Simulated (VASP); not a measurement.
# LiF in VASP: notebook

Runs on LiF. Level: PBE. Tasks: single point.

Everything below comes from runs of VASP 6.6.1. Logs are shortened: lines on timing, memory, paths and dates and some standing lists are left out, and cuts for length are marked.

## Step 1: The cell of the first run

The cell holds a repeated cell, 32 atoms: a = 7.044 Å, b = 7.044 Å, c = 7.044 Å, α = 109.47°, β = 109.47°, γ = 109.47°.

## Step 2: Single point, PBE, collinear spin

The input, INCAR:

```
PREC     = Accurate       # precision mode
ENCUT    = 520            # plane-wave cutoff, eV
EDIFF    = 1E-6           # SCF threshold, eV
ISMEAR   = -1             # smearing method
SIGMA    = 0.01           # smearing width, eV
LREAL    = Auto         
LASPH    = True           # aspherical terms in the spheres
NELM     = 150            # most SCF steps
ALGO     = Normal         # electronic algorithm
ISIF     = 2              # what is computed and relaxed
LWAVE    = False          # write WAVECAR
LCHARG   = False          # write CHGCAR
ISPIN    = 2              # spin polarisation
MAGMOM   = 0 0 0 0 0 0 0 0 0 0 0 0 0 0 0 0 0.07 0.07 0.07 0.07 0.07 0.07 0.07 0.07 0.07 0.07 0.06 0.07 0.07 0.07 0.07 0.07 # initial moments
LORBIT   = 11             # projections on sites
NUPDOWN  = 1.0            # fixed moment
GGA      = PE             # functional
NELECT   = 159.0        
NBANDS   = 106            # bands
```

The input, KPOINTS:

```
Automatic mesh
0
Gamma
  1 1 1
  0.25 0.25 0.25
```

The input, POSCAR:

```
LiF
1.0
   -4.0671287600      4.0671287600      4.0671287600
    4.0671287600     -4.0671287600      4.0671287600
    4.0671287600      4.0671287600     -4.0671287600
Li F
16 16
Direct
    0.0000046716      0.0003263973      0.0003263973
   -0.0001845282      0.2499077506      0.7499077802
    0.0000046716      0.4996783038      0.4996783038
   -0.0001845282      0.7499077802      0.2499077506
    0.2500000762     -0.0000564280      0.7500564108
    0.2499999533      0.2501316187      0.4998682412
    0.2499999533      0.4998682412      0.2501316187
    0.2500000762      0.7500564108     -0.0000564280
    0.5001845577      0.0000923256      0.5000922321
    0.4999954808      0.2503218020      0.2503218020
    0.5001845577      0.5000922321      0.0000923256
    0.4999954808      0.7496737084      0.7496737084
    0.7498113977     -0.0000848264      0.2498963175
    0.7498113977      0.2498963175     -0.0000848264
    0.7501885679      0.5001036653      0.7500848092
    0.7501885679      0.7500848092      0.5001036653
   -0.0000564280     -0.0000802778      0.5000237563
    0.0005047787      0.2502523426      0.2502523426
   -0.0000564280      0.5000237563     -0.0000802778
   -0.0001040046      0.7499479805      0.7499479805
    0.2499999533      0.0000033193      0.2500674456
    0.2499999533      0.2500674456      0.0000033193
    0.2499999533      0.4999325372      0.7499966635
    0.2499999533      0.7499966635      0.4999325372
    0.5001039111      0.0000520023      0.0000520023
    0.5000564575      0.2499762265      0.7500801376
    0.4994951279      0.4997475172      0.4997475172
    0.5000564575      0.7500801376      0.2499762265
    0.7499999828      0.0000008606      0.7499991222
    0.7499999828      0.2499990927      0.5000008901
    0.7499999828      0.5000008901      0.2499990927
    0.7499999828      0.7499991222      0.0000008606
```

Potentials or basis: VASP PAW PBE potentials, release 64 (Li_sv, F).

The run is started by

```console
cat potpaw_PBE.64/Li_sv/POTCAR potpaw_PBE.64/F/POTCAR > POTCAR
mpirun -np 1 vasp_std > vasp.out
```

OUTCAR:

```text
PREC = Accurate
   ENCUT = 520
   EDIFF = 1E-6
   ISMEAR = -1
   LREAL = Auto
   LASPH = True
   NELM = 150
   ISIF = 2
   ISPIN = 2
   LORBIT = 11
   NUPDOWN = 1.0
   GGA = PE
   NELECT = 159.0

 ion  position               nearest neighbor table
   1  0.000  0.000  0.000-  18 2.03  29 2.03  32 2.03  21 2.03  22 2.03  20 2.04
   2  1.000  0.250  0.750-  29 2.03  30 2.03  19 2.03  17 2.03  22 2.03  23 2.03
   3  0.000  0.500  0.500-  18 2.03  30 2.03  31 2.03  23 2.03  24 2.03  20 2.04
   4  1.000  0.750  0.250-  32 2.03  31 2.03  17 2.03  19 2.03  21 2.03  24 2.03
   5  0.250  1.000  0.750-  25 2.03  20 2.03  17 2.03  26 2.03  24 2.03  22 2.03
   6  0.250  0.250  0.500-  18 2.03  27 2.03  21 2.03  23 2.03  26 2.04  17 2.04
[... 24 lines left out ...]
  31  0.750  0.500  0.250-  11 2.03   4 2.03  14 2.03  16 2.03  10 2.03   3 2.03
  32  0.750  0.750  0.000-   4 2.03  11 2.03  15 2.03  13 2.03  12 2.03   1 2.03

  LATTYP: Found a body centered cubic cell.
 ALAT       =     8.1342575200

  Lattice vectors:

 A1 = (  -4.0671287600,   4.0671287600,   4.0671287600)
 A2 = (   4.0671287600,  -4.0671287600,   4.0671287600)
 A3 = (   4.0671287600,   4.0671287600,  -4.0671287600)

Analysis of symmetry for initial positions (statically):
=====================================================================
 Subroutine PRICEL returns:
 Original cell was already a primitive cell.

 Routine SETGRP: Setting up the symmetry group for a
 body centered cubic supercell.

 Subroutine GETGRP returns: Found  8 space group operations
 (whereof  2 operations were pure point group operations)
 out of a pool of 48 trial point group operations.

The static configuration has the point symmetry C_1h.
 The point group associated with its full space group is D_2h.

Analysis of symmetry for dynamics (positions and initial velocities):
=====================================================================
 Subroutine PRICEL returns:
 Original cell was already a primitive cell.

 Routine SETGRP: Setting up the symmetry group for a
 body centered cubic supercell.

 Subroutine GETGRP returns: Found  8 space group operations
 (whereof  2 operations were pure point group operations)
 out of a pool of 48 trial point group operations.

The dynamic configuration has the point symmetry C_1h.
 The point group associated with its full space group is D_2h.

Analysis of structural, dynamic, and magnetic symmetry:
=====================================================================
 Subroutine PRICEL returns:
 Original cell was already a primitive cell.

 Routine SETGRP: Setting up the symmetry group for a
 body centered cubic supercell.

 Subroutine GETGRP returns: Found  4 space group operations
 (whereof  2 operations were pure point group operations)
 out of a pool of 48 trial point group operations.

The overall configuration has the point symmetry C_1h.
 The point group associated with its full space group is C_2v.

 Subroutine INISYM returns: Found  4 space group operations
 (whereof  2 operations are pure point group operations),
 and found     1 'primitive' translations

----------------------------------------------------------------------------------------

                                     Primitive cell

  volume of cell :     269.1062

  direct lattice vectors                    reciprocal lattice vectors
    -4.067128760  4.067128760  4.067128760     0.000000000  0.122936850  0.122936850
     4.067128760 -4.067128760  4.067128760     0.122936850  0.000000000  0.122936850
     4.067128760  4.067128760 -4.067128760     0.122936850  0.122936850  0.000000000

  length of vectors
     7.044473653  7.044473653  7.044473653     0.173858961  0.173858961  0.173858961

  position of ions in fractional coordinates (direct lattice)
     0.000004672  0.000326397  0.000326397
     0.999815472  0.249907751  0.749907780
     0.000004672  0.499678304  0.499678304
     0.999815472  0.749907780  0.249907751
     0.250000076  0.999943572  0.750056411
     0.249999953  0.250131619  0.499868241
[... 24 lines left out ...]
     0.749999983  0.500000890  0.249999093
     0.749999983  0.749999122  0.000000861

  ion indices of the primitive-cell ions
   primitive index   ion index
                 1           1
                 2           2
                 3           3
                 4           4
                 5           5
                 6           6
[... 24 lines left out ...]
                31          31
                32          32

----------------------------------------------------------------------------------------

 KPOINTS: Automatic mesh

Automatic generation of k-mesh.
 Grid dimensions read from file:
 generate k-points for:    1    1    1

 Generating k-lattice:

  Cartesian coordinates                     Fractional coordinates (reciprocal lattice)
     0.000000000  0.122936850  0.122936850     1.000000000  0.000000000  0.000000000
     0.122936850  0.000000000  0.122936850     0.000000000  1.000000000  0.000000000
     0.122936850  0.122936850  0.000000000     0.000000000  0.000000000  1.000000000

  Length of vectors
     0.173858961  0.173858961  0.173858961

  Shift w.r.t. Gamma in fractional coordinates (k-lattice)
     0.250000000  0.250000000  0.250000000

 Subroutine IBZKPT returns following result:
 ===========================================

 Found      1 irreducible k-points:

 Following reciprocal coordinates:
            Coordinates               Weight
  0.250000  0.250000  0.250000      2.000000
   k-points           NKPTS =      1   k-points in BZ     NKDIM =      1   number of bands    NBANDS=    106
   number of dos      NEDOS =    301   number of ions     NIONS =     32
   total plane-waves  NPLWV = 157464
   dimension x,y,z NGX =    54 NGY =   54 NGZ =   54
   dimension x,y,z NGXF=   108 NGYF=  108 NGZF=  108
   ions per type =              16  16
   NGX,Y,Z   is equivalent  to a cutoff of  12.74, 12.74, 12.74 a.u.
   NGXF,Y,Z  is equivalent  to a cutoff of  25.49, 25.49, 25.49 a.u.
 SYSTEM =  unknown system
   PREC   = accura    normal or accurate (medium, high low for compatibility)
   ISTART =      0    job   : 0-new  1-cont  2-samecut
   ICHARG =      2    charge: 1-file 2-atom 10-const
   ISPIN  =      2    spin polarized calculation?
   LNONCOLLINEAR =      F non collinear calculations
   LSORBIT =      F    spin-orbit coupling
   LASPH  =      T    aspherical Exc in radial PAW
   ENCUT  =  520.0 eV  38.22 Ry    6.18 a.u.  13.10 13.10 13.10*2*pi/ulx,y,z
   NELM   =    150;   NELMIN=  2; NELMDL= -5     # of ELM steps
   EDIFF  = 0.1E-05   stopping-criterion for ELM
   LREAL  =      T    real-space projection
   EDIFFG = 0.1E-04   stopping-criterion for IOM
   NSW    =      0    number of steps for IOM
   IBRION =     -1    ionic relax: 0-MD 1-quasi-New 2-CG
   NFREE  =      0    steps in history (QN), initial steepest desc. (CG)
   ISIF   =      2    stress and relaxation
   ISYM   =      2    0-nonsym 1-usesym 2-fastsym
   POTIM  = 0.5000    time-step for ionic-motion
   TEBEG  =    0.0;   TEEND  =   0.0 temperature during run
   PSTRESS=    0.0 pullay stress
   NELECT =     159.0000    total number of electrons
   NUPDOWN=       1.0000    fix difference up-down
   EMIN   =  10.00;   EMAX   =-10.00  energy-range for DOS
   EFERMI =   0.00;   METHOD = LEGACY
   ISMEAR =    -1;   SIGMA  =   0.01  broadening in eV -4-tet -1-fermi 0-gaus
   EFERMI_NEDOS =   21; number of points for ismear=-14 and -15
   IALGO  =     38    algorithm
   IMIX   =      4    mixing-type and parameters
     AMIX     =   0.40;   BMIX     =  1.00
     AMIX_MAG =   1.60;   BMIX_MAG =  1.00
  volume/ion in A,a.u.               =       8.41        56.75
  Fermi-wavevector in a.u.,A,eV,Ry     =   1.373723  2.595961 25.675771  1.887116
  Thomas-Fermi vector in A             =   2.499215
   LORBIT       =     11    0 simple, 1 ext, 2 COOP (PROOUT), +10 PAW based schemes
   GGA     = PE    functional components
   LHFCALC =     F    Hartree Fock is set to
   AEXX    =    0.0000 exact exchange contribution
   IVDW    =     0    specifies the selected vdW correction
   LEPSILON=     F    determine dielectric tensor
   LRPA    =     F    only Hartree local field effects (RPA)
 spin polarized calculation
  energy-cutoff  :      520.00
  volume of cell :      269.11
 maximum number of plane-waves:      7200
 NGX is ok and might be reduce to    54
   NGX = 27   NGY = 27   NGZ = 27

 number of electron     159.0000245 magnetization       0.9999997

 Free energy of the ion-electron system (eV)
  ---------------------------------------------------
  ext. energy  EPLUGINS =         0.00000000
  ---------------------------------------------------
  free energy    TOTEN  =      -152.97904054 eV

  energy without entropy =     -152.94890971  energy(sigma->0) =     -152.96397513

 E-fermi :  -1.3815     XC(G=0):  -9.7878

 val. band max:       -1.4001256224   @ k =   0.2500   0.2500   0.2500
 cond. band min:       8.9515605030   @ k =   0.2500   0.2500   0.2500
 fundamental gap:     10.3516861254
 Fermi energy:        -1.1376812480

 spin component 1

 k-point     1 :       0.2500    0.2500    0.2500
  band No.  band energies     occupation
      1     -42.0601      1.00000
      2     -42.0599      1.00000
      3     -42.0589      1.00000
      4     -42.0582      1.00000
      5     -42.0280      1.00000
      6     -42.0278      1.00000
[... 83 lines left out ...]
     90      11.5737      0.00000
     91      11.5745      0.00000
 Fermi energy:        -1.3815120056

 spin component 2

 k-point     1 :       0.2500    0.2500    0.2500
  band No.  band energies     occupation
      1     -42.0613      1.00000
      2     -42.0612      1.00000
      3     -42.0601      1.00000
      4     -42.0595      1.00000
      5     -42.0293      1.00000
      6     -42.0291      1.00000
[... 83 lines left out ...]
     90      11.5995      0.00000
     91      11.6003      0.00000
 [bands above 91 left out]

------------------------ aborting loop because EDIFF is reached ----------------------------------------

  FORCE on cell =-STRESS in cart. coord.  units (eV):
  Direction    XX          YY          ZZ          XY          YZ          ZX
  --------------------------------------------------------------------------------------
  -------------------------------------------------------------------------------------
  Total       -6.5510409     -6.5544641     -6.5544641     -0.0000000      0.0009566      0.0000000
  in kB      -39.0029213    -39.0233021    -39.0233021     -0.0000000      0.0056952      0.0000000
  external PRESSURE =     -39.0165085 kB  Pullay stress =       0.0000000 kB

 VOLUME and BASIS-vectors are now :
 -----------------------------------------------------------------------------
  energy-cutoff  :      520.00
  volume of cell :      269.11
      direct lattice vectors                 reciprocal lattice vectors
    -4.067128760  4.067128760  4.067128760     0.000000000  0.122936850  0.122936850
     4.067128760 -4.067128760  4.067128760     0.122936850  0.000000000  0.122936850
     4.067128760  4.067128760 -4.067128760     0.122936850  0.122936850  0.000000000

 POSITION                                       TOTAL-FORCE (eV/Angst)
 -----------------------------------------------------------------------------------
      0.00264      0.00002      0.00002        -0.006652     -0.000093     -0.000093
      0.00000      6.09994      2.03281         0.000000      0.002261      0.002261
      4.06449      0.00002      0.00002         0.006652     -0.000093     -0.000093
      0.00000      2.03281      6.09994         0.000000      0.002261      0.002261
      6.10069      0.00046      2.03311        -0.000000     -0.000497      0.001085
      2.03356      2.03249      0.00107        -0.000000      0.003528     -0.003316
[... 24 lines left out ...]
      0.00000      2.03356      4.06714         0.000037      0.001347     -0.000844
     -0.00000      0.00001      6.10069        -0.000037     -0.000844      0.001347
 -----------------------------------------------------------------------------------
    total drift:                                0.007236     -0.008312     -0.008312

  FREE ENERGIE OF THE ION-ELECTRON SYSTEM (eV)
  ---------------------------------------------------
  free  energy   TOTEN  =      -152.9790405377 eV

  energy  without entropy=     -152.9489097141  energy(sigma->0) =     -152.96397513

 total charge

# of ion       s       p       d       tot
------------------------------------------
    1        2.013   0.043   0.000   2.057
    2        2.013   0.043   0.000   2.057
    3        2.013   0.043   0.000   2.057
    4        2.013   0.043   0.000   2.057
    5        2.013   0.043   0.000   2.057
    6        2.013   0.044   0.000   2.057
[... 24 lines left out ...]
   31        1.731   4.376   0.000   6.107
   32        1.731   4.376   0.000   6.107
--------------------------------------------------
tot         59.906  70.713   0.000 130.619

 magnetization (x)

# of ion       s       p       d       tot
------------------------------------------
    1       -0.000  -0.000   0.000  -0.000
    2       -0.000  -0.000   0.000  -0.000
    3       -0.000  -0.000   0.000  -0.000
    4       -0.000  -0.000   0.000  -0.000
    5       -0.000  -0.000   0.000  -0.000
    6       -0.000  -0.000   0.000  -0.000
[... 24 lines left out ...]
   31        0.000   0.056   0.000   0.056
   32        0.000   0.056   0.000   0.056
--------------------------------------------------
tot          0.002   0.901   0.000   0.903
```

Run time: 4.7 min. Hardware: 1 thread of Intel Xeon 6975P-C (Granite Rapids), shared host; peak memory 0.52 GiB.

Results:

```yaml
Free_energy: -152.9790 eV
Largest_force: 0.015 eV/Å
Net_moment: 1.00 μB per cell
Site_moments: Li -0.00; F +0.06 μB
Valence_electrons_inside_the_program's_atomic_spheres: Li 2.06; F 6.11
```

Forces on the atoms (eV/Å):
```
Li  -0.007  0.000  0.000
Li   0.000  0.002  0.002
Li   0.007  0.000  0.000
Li   0.000  0.002  0.002
Li   0.000  0.000  0.001
Li   0.000  0.004 -0.003
Li   0.000 -0.003  0.004
Li   0.000  0.001  0.000
Li   0.000 -0.005 -0.005
Li  -0.002  0.001  0.001
Li   0.000 -0.005 -0.005
Li   0.002  0.001  0.001
Li   0.000  0.001  0.003
Li   0.000  0.003  0.001
Li   0.000 -0.002 -0.001
Li   0.000 -0.001 -0.002
F    0.000 -0.001  0.002
F    0.000 -0.011 -0.011
F    0.000  0.002 -0.001
F    0.000  0.001  0.001
F   -0.001 -0.001  0.001
F   -0.001  0.001 -0.001
F    0.001 -0.001  0.001
F    0.001  0.001 -0.001
F    0.000 -0.001 -0.001
F    0.000 -0.001  0.002
F    0.000  0.009  0.009
F    0.000  0.002 -0.001
F    0.000  0.001 -0.001
F    0.000 -0.001  0.001
F    0.000  0.001 -0.001
F    0.000 -0.001  0.001
```

Caveat: the k points lie up to 1.09 Å⁻¹ apart; the cell carries a net charge on a neutralising background, which shifts energy and pressure; the cell is charged against a uniform background, so pressure and absolute levels hang on convention; the cutoff is under 1.25 times the usual one of these potentials, so pressure, stress and relaxed cells hold a basis-set (Pulay) error; the total moment is fixed, so each spin has its own Fermi level.

(Part 1 of 2 ends here.)
